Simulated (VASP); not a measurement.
A run of VASP 6.6.1 is set up as follows.

File INCAR:

```
PREC     = Accurate       # precision mode
ENCUT    = 520            # plane-wave cutoff, eV
EDIFF    = 1E-7           # SCF threshold, eV
ISMEAR   = 0              # smearing method
SIGMA    = 0.05           # smearing width, eV
LREAL    = False          # projectors in reciprocal space
LASPH    = True           # aspherical terms in the spheres
NELM     = 60             # most SCF steps
ALGO     = Normal         # electronic algorithm
ISIF     = 2              # what is computed and relaxed
LWAVE    = False          # write WAVECAR
LCHARG   = False          # write CHGCAR
LDIPOL   = True         
IDIPOL   = 3            
DIPOL    = 0.5 0.5 0.500
GGA      = PE             # functional
IVDW     = 4              # dispersion correction
IBRION   = 2              # ionic algorithm
NSW      = 60             # ionic steps
EDIFFG   = -0.01          # ionic threshold
```

File KPOINTS:

```
regular mesh
0
Gamma
  11 11 1
```

The input POSCAR:

```
PtAu
1.0
    2.8192956260      0.0000000000      0.0000000000
   -1.4096478130      2.4415816329      0.0000000000
    0.0000000000      0.0000000000     26.8835143118
Pt Au
3 3
Selective dynamics
Direct
    0.3333333333      0.6666666667      0.2789813829  F F F
    0.0000000000      0.0000000000      0.4557962766  F F F
    0.6666666667      0.3333333333      0.6326111703  T T T
    0.6666666667      0.3333333333      0.3673888297  F F F
    0.3333333333      0.6666666667      0.5442037234  T T T
    0.0000000000      0.0000000000      0.7210186171  T T T
```

Potentials or basis: VASP PAW PBE potentials, release 64 (Pt, Au).

Command:

```sh
$ cat potpaw_PBE.64/Pt/POTCAR potpaw_PBE.64/Au/POTCAR > POTCAR
$ mpirun -np 1 vasp_std > vasp.out
```

(1) What does it give for the energy gained by relaxing?

(2) Estimate the Hirshfeld charges.

(3) Estimate the band gap on the k mesh.

(4) What does it give for the dispersion energy per atom?

Answers

(1) 0.4 meV/atom.

(2) Pt -0.05, -0.06; Au +0.07, +0.02 e.

(3) none (metal or under the smearing width).

(4) -0.344 eV.

Run time: the VASP run behind this (6 atoms in its input) needed 38 min (wall time) on one MPI rank of AMD EPYC 7R13 (Zen 3). The host was shared, so the time is rough.
